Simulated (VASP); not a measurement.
# GaN: relaxation of the cell

GaN, F-43m (no. 216), 2 atoms in the cell. PBE; PAW potentials Ga_d, N (PBE set).

## Input

INCAR.step1:
```
ALGO = Normal ; EDIFF = 1E-8
EDIFFG = -0.005 ; ENCUT = 720
GGA = PE ; IBRION = 2
ISIF = 3 ; ISMEAR = 0
KPAR = 2 ; LASPH = True
LCHARG = False ; LREAL = False
LWAVE = False ; NELM = 120
NSW = 60 ; PREC = Accurate
SIGMA = 0.02
```

INCAR.step2, as INCAR.step1 but for:
```
- EDIFFG = -0.005
- IBRION = 2
+ EDIFFG = -0.001
+ IBRION = 1
```

KPOINTS:
```
k-points
0
Gamma
  12 12 12
```

POSCAR.step1:
```
GaN
1.0
    0.0000000000      2.2535006075      2.2535006075
    2.2535006075      0.0000000000      2.2535006075
    2.2535006075      2.2535006075      0.0000000000
Ga N
1 1
Direct
    0.0000000000      0.0000000000      0.0000000000
    0.2500000000      0.2500000000      0.2500000000
```

Commands (each step's output is kept before the next begins):
```
cat potpaw_PBE.64/Ga_d/POTCAR potpaw_PBE.64/N/POTCAR > POTCAR
cp INCAR.step1 INCAR
cp POSCAR.step1 POSCAR
mpirun -np 2 vasp_std > vasp.out
cp CONTCAR POSCAR
cp INCAR.step2 INCAR
mpirun -np 2 vasp_std > vasp.out
```

## Result

- Volume (A^3): 23.523
- Pressure left (GPa): 0.01
- Ionic steps: 4
- SCF steps in all: 53

Ionic steps (each pass sets up its plane waves anew for its first cell):

| Pass | Step | Energy (eV) | Volume (A^3/atom) | Pressure (GPa) | SCF steps |
|---|---|---|---|---|---|
| 1 | 1 | -12.14860 | 11.4439 | 4.98 | 15 |
| 1 | 2 | -12.15125 | 12.0430 | -3.85 | 12 |
| 1 | 3 | -12.15819 | 11.7615 | -0.01 | 11 |
| 2 | 4 | -12.15909 | 11.7615 | 0.01 | 15 |

The volume after each pass is 11.7615, 11.7615 A^3/atom.

VASP 6.6.1 took 41 s on 2 cores (AMD EPYC 9R45 (Zen 5)), a shared host.
